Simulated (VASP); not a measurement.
# Band-edge properties of BN, part 4 of 8

Wanted: where the band edges of BN lie, how heavy the carriers are and how strain moves the gap. The start is a cell from a database of measured crystal structures.

VASP 6.6.1, plane waves and PAW; the level of theory is named at each step.

So far, least gap on mesh and path (eV): step 3 (bands on a dense mesh) 4.12; step 6 (k-mesh 12×12×4, points per path segment 16) 4.12.

The database entry behind the starting cell differs from later determinations by our own check (about 0.3 % short, minor phase), so it need not match the best structure at ambient conditions.

## 7. Strained cell, atoms relaxed, strain hydrostatic -0.5 %

Level of this step: PBEsol; plane waves and PAW (B, N) (VASP).

Strain can move atoms inside the cell where symmetry leaves them free, so a relaxation comes before the gap is read.

Input file INCAR:

```
SYSTEM = BN
PREC = Accurate
ENCUT = 520
EDIFF = 1E-06
NELM = 100
ISMEAR = 0
SIGMA = 0.02
LREAL = .FALSE.
ALGO = Normal
GGA = PS
NBANDS = 14
LORBIT = 11
LWAVE = .FALSE.
LCHARG = .FALSE.
KPAR = 4
IBRION = 2
NSW = 30
ISIF = 2
EDIFFG = -0.003
```

Input file POSCAR:

```
BN
1.0
    2.4857488000      0.0000000000      0.0000000000
   -1.2428744000      2.1527213050      0.0000000000
    0.0000000000      0.0000000000      6.6025215000
B N
2 2
Direct
    0.3333330000      0.6666670000      0.2500000000
    0.6666670000      0.3333330000      0.7500000000
    0.3333330000      0.6666670000      0.7500000000
    0.6666670000      0.3333330000      0.2500000000
```

Input file KPOINTS:

```
Automatic mesh
0
Gamma
12 12 4
0 0 0
```

PAW data sets: B and N (PBE family, release 64).

Launch:

```bash
$ mpirun -np 4 vasp_std
```

What it wrote:

```text
[... set-up lines as in an earlier step ...]
 entering main loop
       N       E                     dE             d eps       ncg     rms          rms(c)
DAV:   1     0.534467481595E+02    0.53447E+02   -0.82090E+03  1604   0.106E+03
DAV:   2    -0.362453744563E+02   -0.89692E+02   -0.81778E+02  2232   0.239E+02
DAV:   3    -0.400925391500E+02   -0.38472E+01   -0.38227E+01  2094   0.503E+01
DAV:   4    -0.401228204389E+02   -0.30281E-01   -0.30273E-01  1848   0.488E+00
DAV:   5    -0.401231694801E+02   -0.34904E-03   -0.34897E-03  2100   0.506E-01    0.112E+01
DAV:   6    -0.369476820827E+02    0.31755E+01   -0.59728E+00  1968   0.193E+01    0.517E+00
DAV:   7    -0.366274173871E+02    0.32026E+00   -0.53807E-01  1998   0.586E+00    0.312E+00
DAV:   8    -0.365408799231E+02    0.86537E-01   -0.24276E-01  1896   0.351E+00    0.426E-01
DAV:   9    -0.365372485278E+02    0.36314E-02   -0.14038E-02  1806   0.977E-01    0.180E-01
DAV:  10    -0.365378163977E+02   -0.56787E-03   -0.88716E-04  1800   0.248E-01    0.287E-02
DAV:  11    -0.365378901587E+02   -0.73761E-04   -0.68172E-05  1956   0.706E-02    0.207E-02
DAV:  12    -0.365378955081E+02   -0.53494E-05   -0.18656E-05  1716   0.327E-02    0.217E-03
DAV:  13    -0.365378955641E+02   -0.55927E-07   -0.53131E-07  1566   0.607E-03
   1 F= -.36537896E+02 E0= -.36537896E+02  d E =-.365379E+02
 curvature:   0.00 expect dE= 0.000E+00 dE for cont linesearch  0.000E+00
 trial: gam= 0.00000 g(F)=  0.143E-39 g(S)=  0.000E+00 ort = 0.000E+00 (trialstep = 0.100E+01)
 search vector abs. value=  0.100E-09
 reached required accuracy - stopping structural energy minimisation
```

Elapsed: 8 s, on 4 MPI ranks of AMD EPYC 7R43, shared host; peak memory 0.48 GiB.

Parts of OUTCAR (step 7):

```text
   ENCUT  =  520.0 eV  38.22 Ry    6.18 a.u.   4.62  4.62 12.28*2*pi/ulx,y,z

   NELECT =      16.0000    total number of electrons

 E-fermi :   2.4181

 k-point     1 :       0.0000    0.0000    0.0000
  band No.  band energies     occupation
    ...
      4      -1.8823      2.00000
      5       1.0553      2.00000
      6       1.0554      2.00000
      7       1.0937      2.00000
      8       1.0938      2.00000
      9       7.4153      0.00000
     10      12.6452      0.00000
     11      14.0276      0.00000
     12      14.0277      0.00000
     13      14.1573      0.00000
    ...

  Total        2.0168039      2.0168033      0.2112493     -0.0000000     -0.0000000     -0.0000000
  in kB       91.4575117     91.4574859      9.5796775     -0.0000000     -0.0000000     -0.0000000
  external PRESSURE =      64.1648917 kB  Pullay stress =       0.0000000 kB

 POSITION                                       TOTAL-FORCE (eV/Angst)
 -----------------------------------------------------------------------------------
     -0.00000      1.43515      1.65063         0.000000     -0.000000      0.000000
      1.24288      0.71757      4.95189        -0.000000     -0.000000      0.000000
     -0.00000      1.43515      4.95189         0.000000     -0.000000      0.000000
      1.24288      0.71757      1.65063        -0.000000      0.000000      0.000000
 -----------------------------------------------------------------------------------
    total drift:                               -0.000224      0.000130      0.000002

  FREE ENERGIE OF THE ION-ELECTRON SYSTEM (eV)
  ---------------------------------------------------
  free  energy   TOTEN  =       -36.5378955641 eV

  energy  without entropy=      -36.5378955641  energy(sigma->0) =      -36.53789556

[... 5 parts as in an earlier step ...]

[... 12 further parts left out ...]
```

The forces vanish from the start, and no atom moves.

Numbers from this step:

| Item | Value |
| --- | --- |
| bands | 14 |
| free energy (TOTEN) | -36.54 eV |
| Fermi energy | 2.418 eV |
| pressure | 6.416 GPa |
| valence top at k | 0.3333, 0.3333, 0.5 |
| gap on the k-mesh | 4.181 eV |
| least direct gap on the k-mesh | 4.613 eV |

## 8. Bands of the strained cell, strain hydrostatic -0.5 %

The gap is read at the strained, relaxed geometry.

INCAR: that of step 7 with these lines changed.

```diff
@@ -10,3 +10,3 @@
 GGA = PS
-NBANDS = 14
+NBANDS = 22
 LORBIT = 11
@@ -15,5 +15,2 @@
 KPAR = 4
-IBRION = 2
-NSW = 30
 ISIF = 2
-EDIFFG = -0.003
```

POSCAR is that of step 7.

KPOINTS is that of step 7.

Input file KPOINTS_OPT:

```
Line mode
16
Line-mode
Reciprocal
  0.00000000   0.00000000   0.00000000 GAMMA
  0.50000000   0.00000000   0.00000000 M

  0.50000000   0.00000000   0.00000000 M
  0.33333333   0.33333333   0.00000000 K

  0.33333333   0.33333333   0.00000000 K
  0.00000000   0.00000000   0.00000000 GAMMA

  0.00000000   0.00000000   0.00000000 GAMMA
  0.00000000   0.00000000   0.50000000 A

  0.00000000   0.00000000   0.50000000 A
  0.50000000   0.00000000   0.50000000 L

  0.50000000   0.00000000   0.50000000 L
  0.33333333   0.33333333   0.50000000 H

  0.33333333   0.33333333   0.50000000 H
  0.00000000   0.00000000   0.50000000 A

  0.50000000   0.00000000   0.50000000 L
  0.50000000   0.00000000   0.00000000 M

  0.33333333   0.33333333   0.00000000 K
  0.33333333   0.33333333   0.50000000 H
```

Launch:

```bash
$ mpirun -np 4 vasp_std
```

What it wrote:

```text
[... set-up lines as in an earlier step ...]
 entering main loop
       N       E                     dE             d eps       ncg     rms          rms(c)
DAV:   1     0.440414360302E+02    0.44041E+02   -0.73099E+03  2508   0.664E+02
DAV:   2    -0.374667690520E+02   -0.81508E+02   -0.75380E+02  3106   0.187E+02
DAV:   3    -0.401123476777E+02   -0.26456E+01   -0.26277E+01  3114   0.299E+01
DAV:   4    -0.401231217112E+02   -0.10774E-01   -0.10773E-01  2814   0.215E+00
DAV:   5    -0.401231749621E+02   -0.53251E-04   -0.53251E-04  3100   0.132E-01    0.112E+01
DAV:   6    -0.369456874301E+02    0.31775E+01   -0.23871E+00  2882   0.123E+01    0.515E+00
DAV:   7    -0.366244737336E+02    0.32121E+00   -0.49060E-01  2962   0.437E+00    0.318E+00
DAV:   8    -0.365395211625E+02    0.84953E-01   -0.14486E-01  3000   0.222E+00    0.399E-01
DAV:   9    -0.365372528709E+02    0.22683E-02   -0.62161E-03  2808   0.600E-01    0.197E-01
DAV:  10    -0.365378561117E+02   -0.60324E-03   -0.91820E-04  2754   0.181E-01    0.316E-02
DAV:  11    -0.365378748427E+02   -0.18731E-04   -0.32107E-05  3034   0.397E-02    0.168E-02
DAV:  12    -0.365378953229E+02   -0.20480E-04   -0.21912E-05  2700   0.235E-02    0.261E-03
DAV:  13    -0.365378956056E+02   -0.28270E-06   -0.24817E-07  2664   0.325E-03
   1 F= -.36537896E+02 E0= -.36537896E+02  d E =-.115748E-57
 Start KPOINTS_OPT (optional k-point list driver)
k-point batch [1-57\144]
       N       E                     dE             ncg
DAV:   1     0.261033348984E+03   -0.26385E+05     2532
DAV:   2    -0.408233630734E+04   -0.43434E+04     3238
DAV:   3    -0.422312113890E+04   -0.14078E+03     3098
DAV:   4    -0.422357747529E+04   -0.45634E+00     2810
DAV:   5    -0.422357904180E+04   -0.15665E-02     3046
DAV:   6    -0.422357905070E+04   -0.88977E-05     2962
DAV:   7    -0.422357905076E+04   -0.61765E-07     2562
[...]
k-point batch [115-144\144]
       N       E                     dE             ncg
DAV:   1     0.162060303876E+05   -0.24903E+05     1320
DAV:   2     0.141737415578E+05   -0.20323E+04     1654
DAV:   3     0.141105878249E+05   -0.63154E+02     1690
DAV:   4     0.141103598196E+05   -0.22801E+00     1436
DAV:   5     0.141103590116E+05   -0.80794E-03     1610
DAV:   6     0.141103590073E+05   -0.43421E-05     1552
DAV:   7     0.141103590073E+05   -0.24109E-07     1392
```

Wall time 27 s (4 MPI ranks); peak memory 0.63 GiB; 93 s of CPU time.

OUTCAR, selected parts (step 8):

```text
   NELECT =      16.0000    total number of electrons

 E-fermi :   2.5482

 k-point     1 :       0.0000    0.0000    0.0000
  band No.  band energies     occupation
    ...
      4      -1.8823      2.00000
      5       1.0553      2.00000
      6       1.0554      2.00000
      7       1.0938      2.00000
      8       1.0939      2.00000
      9       7.4154      0.00000
     10      12.6452      0.00000
     11      14.0277      0.00000
     12      14.0278      0.00000
     13      14.1575      0.00000
    ...

  Total        2.0178458      2.0178452      0.2110821      0.0000000     -0.0000000      0.0000000
  in kB       91.5047594     91.5047336      9.5720961      0.0000000     -0.0000000      0.0000000
  external PRESSURE =      64.1938630 kB  Pullay stress =       0.0000000 kB

 POSITION                                       TOTAL-FORCE (eV/Angst)
 -----------------------------------------------------------------------------------
     -0.00000      1.43515      1.65063         0.000000      0.000000      0.000000
      1.24288      0.71757      4.95189         0.000000      0.000000      0.000000
     -0.00000      1.43515      4.95189         0.000000      0.000000      0.000000
      1.24288      0.71757      1.65063        -0.000000     -0.000000      0.000000
 -----------------------------------------------------------------------------------
    total drift:                               -0.000224      0.000130      0.000002

  FREE ENERGIE OF THE ION-ELECTRON SYSTEM (eV)
  ---------------------------------------------------
  free  energy   TOTEN  =       -36.5378956056 eV

  energy  without entropy=      -36.5378956056  energy(sigma->0) =      -36.53789561

[... 10 parts as in an earlier step ...]

[... 7 further parts left out ...]
```

Numbers from this step:

```
bands                             : 22
Fermi energy                      : 2.548 eV
pressure                          : 6.419 GPa
least gap on mesh and path        : 4.139 eV
least direct gap on mesh and path : 4.613 eV
valence top at k                  : 0.3111, 0.3111, 0
```

Electronic bands along the path, in eV, zero at the valence-band top; v1 is the highest filled band, c1 the lowest empty one:

```tsv
point	v4	v3	v2	v1	c1	c2	c3	c4
Γ	-1.31	-1.31	-1.27	-1.27	5.05	10.28	11.66	11.66
0.53 of the way	-4.58	-3.13	-3.07	-2.58	7.13	8.48	9.02	10.62
M	-4.20	-4.13	-1.54	-0.48	4.14	5.61	9.61	10.09
0.53 of the way	-5.72	-5.64	-1.04	-0.18	4.44	5.41	11.45	12.28
K	-7.18	-7.18	-0.13	-0.13	4.80	4.80	10.52	13.24
0.47 of the way	-4.25	-4.19	-3.97	-2.08	7.91	8.03	8.13	12.45
Γ	-1.31	-1.31	-1.27	-1.27	5.05	10.28	11.66	11.66
0.47 of the way	-1.31	-1.31	-1.28	-1.28	5.69	9.48	11.68	11.68
A	-1.29	-1.29	-1.29	-1.29	7.51	7.51	11.72	11.72
0.53 of the way	-3.66	-3.66	-3.10	-3.10	8.03	8.03	10.26	10.26
L	-4.17	-4.17	-0.99	-0.99	4.63	4.63	10.05	10.05
0.53 of the way	-5.68	-5.68	-0.56	-0.56	4.71	4.71	12.24	12.24
H	-7.19	-7.19	-0.04	-0.04	4.57	4.57	11.78	11.78
0.47 of the way	-4.23	-4.23	-3.09	-3.09	7.71	7.71	10.93	10.93
A	-1.29	-1.29	-1.29	-1.29	7.51	7.51	11.72	11.72
jump to L	-4.17	-4.17	-0.99	-0.99	4.63	4.63	10.05	10.05
0.47 of the way	-4.19	-4.14	-1.36	-0.64	4.25	5.22	9.82	10.10
M	-4.20	-4.13	-1.54	-0.48	4.14	5.61	9.61	10.09
jump to K	-7.18	-7.18	-0.13	-0.13	4.80	4.80	10.52	13.24
0.53 of the way	-7.18	-7.18	-0.08	-0.08	4.68	4.68	10.89	12.99
H	-7.19	-7.19	-0.04	-0.04	4.57	4.57	11.78	11.78
```

Of the projections kept (B, N), the largest for each band there; the rest of the weight can lie on other orbitals:

```tsv
point	v4	v3	v2	v1	c1	c2	c3	c4
Γ	N 0.69	N 0.69	N 0.70	N 0.70	N 1.00	N 0.97	B 0.82	B 0.82
M	N 0.59	N 0.59	N 0.82	N 0.93	B 0.99	B 0.72	B 0.52	B 0.72
K	B 0.52	B 0.52	N 0.99	N 0.99	B 0.94	B 0.94	-	N 0.80
Γ	N 0.69	N 0.69	N 0.70	N 0.70	N 1.00	N 0.97	B 0.82	B 0.82
A	N 0.70	N 0.70	N 0.70	N 0.70	N 0.97	N 0.97	B 0.82	B 0.82
L	N 0.59	N 0.59	N 0.87	N 0.87	B 0.85	B 0.85	B 0.66	B 0.66
```

The electronic bands as a text plot (rows in eV, shown from -8.0 to 10.0 only):

```
    9.7 |  ++   +++         ++   +                         +++
    8.9 |    + +          + +     +
    8.2 |    ++            +          +++             ++++
    7.4 |    +++          +        +++               +    +
    6.7 |   +               +            +          +
    5.9 |  +   +++++    ++   +    +       +
    5.2 |++         +++++     ++++                ++        +++
    4.4 |       ++++++++                   +++++++         +++ ++
    3.6 |
    2.9 |
    2.1 |
    1.4 |
    0.6 |
   -0.1 |        ********                      ****           ***
   -0.9 |       *   **   *                 ****    *       ***
   -1.6 |***   * ***    * *   ********    *         *    ** **
   -2.4 | ***** *        * * **      **              *  **
   -3.1 |   ****          * **        ****             **
   -3.9 |**** ****         * ***       ******         **   ***
   -4.6 |    *    **      ***   ***   **     *       * **
   -5.4 |   **      *       **     ***  *     *     * *  **
   -6.1 |***  *         ** *  *****            *   *
   -6.9 |            ***  *              *      *** **        ***
   -7.6 |      *        **                         *
         Γ       M    K         Γ  A        L    H        A|LM|KH
```

On this path the gap is indirect, 4.14 eV, with the valence top between K and Γ and the conduction bottom at M. The least direct gap is 4.61 eV.

## 9. Strained cell, atoms relaxed, strain hydrostatic 0.5 %

INCAR: that of step 8 with these lines changed.

```diff
@@ -10,3 +10,3 @@
 GGA = PS
-NBANDS = 22
+NBANDS = 14
 LORBIT = 11
@@ -15,2 +15,5 @@
 KPAR = 4
+IBRION = 2
+NSW = 30
 ISIF = 2
+EDIFFG = -0.003
```

Input file POSCAR:

```
BN
1.0
    2.5107312000      0.0000000000      0.0000000000
   -1.2553656000      2.1743566950      0.0000000000
    0.0000000000      0.0000000000      6.6688785000
B N
2 2
Direct
    0.3333330000      0.6666670000      0.2500000000
    0.6666670000      0.3333330000      0.7500000000
    0.3333330000      0.6666670000      0.7500000000
    0.6666670000      0.3333330000      0.2500000000
```

KPOINTS is that of step 8.

Launch:

```bash
$ mpirun -np 4 vasp_std
```

What it wrote:

```text
[... set-up lines as in an earlier step ...]
 entering main loop
       N       E                     dE             d eps       ncg     rms          rms(c)
DAV:   1     0.521028526974E+02    0.52103E+02   -0.82174E+03  1596   0.106E+03
DAV:   2    -0.361477641505E+02   -0.88251E+02   -0.80728E+02  2192   0.240E+02
DAV:   3    -0.399177871159E+02   -0.37700E+01   -0.37505E+01  2136   0.500E+01
DAV:   4    -0.399472542981E+02   -0.29467E-01   -0.29459E-01  1830   0.491E+00
[...]
DAV:  11    -0.365561778033E+02   -0.80918E-04   -0.74828E-05  1998   0.731E-02    0.199E-02
DAV:  12    -0.365561817434E+02   -0.39402E-05   -0.19016E-05  1704   0.332E-02    0.236E-03
DAV:  13    -0.365561818201E+02   -0.76636E-07   -0.60444E-07  1626   0.635E-03
   1 F= -.36556182E+02 E0= -.36556182E+02  d E =-.365562E+02
[...]
reached required accuracy - stopping structural energy minimisation
```

It took 11 s on 4 MPI ranks; peak memory 0.5 GiB; 36 s of CPU time.

OUTCAR, selected parts (step 9):

```text
  Total       -0.4544122     -0.4544120      0.1534352      0.0000000     -0.0000000      0.0000000
  in kB      -19.9975462    -19.9975406      6.7523001      0.0000000     -0.0000000      0.0000000
  external PRESSURE =     -11.0809289 kB  Pullay stress =       0.0000000 kB

 POSITION                                       TOTAL-FORCE (eV/Angst)
 -----------------------------------------------------------------------------------
     -0.00000      1.44957      1.66722         0.000000      0.000000      0.000000
      1.25537      0.72478      5.00166         0.000000     -0.000000      0.000000
     -0.00000      1.44957      5.00166        -0.000000      0.000000      0.000000
      1.25537      0.72478      1.66722        -0.000000     -0.000000      0.000000
 -----------------------------------------------------------------------------------
    total drift:                               -0.000244      0.000099      0.000002

  FREE ENERGIE OF THE ION-ELECTRON SYSTEM (eV)
  ---------------------------------------------------
  free  energy   TOTEN  =       -36.5561818201 eV

  energy  without entropy=      -36.5561818201  energy(sigma->0) =      -36.55618182

[... 2 parts as in an earlier step ...]

[... 2 further parts left out ...]
[key lines of the parts left out:]
E-fermi :   2.2980
```

The forces vanish from the start, and no atom moves.

## 10. Bands of the strained cell, strain hydrostatic 0.5 %

INCAR: that of step 9 with these lines changed.

```diff
@@ -10,3 +10,3 @@
 GGA = PS
-NBANDS = 14
+NBANDS = 22
 LORBIT = 11
@@ -15,5 +15,2 @@
 KPAR = 4
-IBRION = 2
-NSW = 30
 ISIF = 2
-EDIFFG = -0.003
```

POSCAR is that of step 9.

KPOINTS is that of step 9.

KPOINTS_OPT is that of step 8.

Launch:

```bash
$ mpirun -np 4 vasp_std
```

What it wrote:

```text
[... set-up lines as in an earlier step ...]
 entering main loop
       N       E                     dE             d eps       ncg     rms          rms(c)
DAV:   1     0.412950101420E+02    0.41295E+02   -0.75864E+03  2516   0.676E+02
DAV:   2    -0.373289558344E+02   -0.78624E+02   -0.73242E+02  3234   0.183E+02
DAV:   3    -0.399362232573E+02   -0.26073E+01   -0.25893E+01  3120   0.296E+01
DAV:   4    -0.399475413219E+02   -0.11318E-01   -0.11317E-01  2768   0.217E+00
[...]
DAV:  11    -0.365561592987E+02   -0.18006E-04   -0.30239E-05  3050   0.384E-02    0.165E-02
DAV:  12    -0.365561815663E+02   -0.22268E-04   -0.24376E-05  2700   0.243E-02    0.271E-03
DAV:  13    -0.365561818711E+02   -0.30475E-06   -0.27326E-07  2700   0.329E-03
   1 F= -.36556182E+02 E0= -.36556182E+02  d E =-.101775E-43
 Start KPOINTS_OPT (optional k-point list driver)
k-point batch [1-57\144]
       N       E                     dE             ncg
DAV:   1     0.164697746455E+03   -0.26120E+05     2508
DAV:   2    -0.420424181699E+04   -0.43689E+04     3222
DAV:   3    -0.435000840921E+04   -0.14577E+03     3188
DAV:   4    -0.435050381332E+04   -0.49540E+00     2760
DAV:   5    -0.435050558023E+04   -0.17669E-02     3060
DAV:   6    -0.435050559072E+04   -0.10495E-04     2936
DAV:   7    -0.435050559079E+04   -0.71492E-07     2580
[...]
k-point batch [115-144\144]
       N       E                     dE             ncg
DAV:   1     0.155910733505E+05   -0.24693E+05     1320
DAV:   2     0.135798716200E+05   -0.20112E+04     1620
DAV:   3     0.135152880382E+05   -0.64584E+02     1736
DAV:   4     0.135150454550E+05   -0.24258E+00     1446
DAV:   5     0.135150445496E+05   -0.90544E-03     1582
DAV:   6     0.135150445444E+05   -0.51218E-05     1570
DAV:   7     0.135150445444E+05   -0.32343E-07     1346
```

It took 26 s on 4 MPI ranks; peak memory 0.63 GiB.

Parts of OUTCAR (step 10):

```text
  Total       -0.4531996     -0.4531995      0.1529054      0.0000000      0.0000000      0.0000000
  in kB      -19.9441841    -19.9441785      6.7289846      0.0000000      0.0000000      0.0000000
  external PRESSURE =     -11.0531260 kB  Pullay stress =       0.0000000 kB

 POSITION                                       TOTAL-FORCE (eV/Angst)
 -----------------------------------------------------------------------------------
     -0.00000      1.44957      1.66722         0.000000     -0.000000      0.000000
      1.25537      0.72478      5.00166        -0.000000      0.000000      0.000000
     -0.00000      1.44957      5.00166         0.000000     -0.000000      0.000000
      1.25537      0.72478      1.66722        -0.000000      0.000000      0.000000
 -----------------------------------------------------------------------------------
    total drift:                               -0.000244      0.000099      0.000002

  FREE ENERGIE OF THE ION-ELECTRON SYSTEM (eV)
  ---------------------------------------------------
  free  energy   TOTEN  =       -36.5561818711 eV

  energy  without entropy=      -36.5561818711  energy(sigma->0) =      -36.55618187

[... 2 parts as in an earlier step ...]

[... 1 further part left out ...]
[key lines of the parts left out:]
E-fermi :   2.3090
```

The run ends at a pressure of -1.11 GPa.

(Continued in part 5 of 8.)

[Lines on the potential files, build, host, timing and source positions are cut from VASP's logs without a mark.]

[Logs are printed without paths, hosts, clocks, repeated set-up lines and the standing remarks that a program may print on its own settings, such as how far it seeks lower states.]

[Hosts, paths, dates, database ids (printed as entryN), source tags and the programs' standing remarks are cut or masked in the printed files.]

[In band tables of VASP the shares of atoms and orbitals are scaled to a sum of 1 inside the atoms' spheres.]
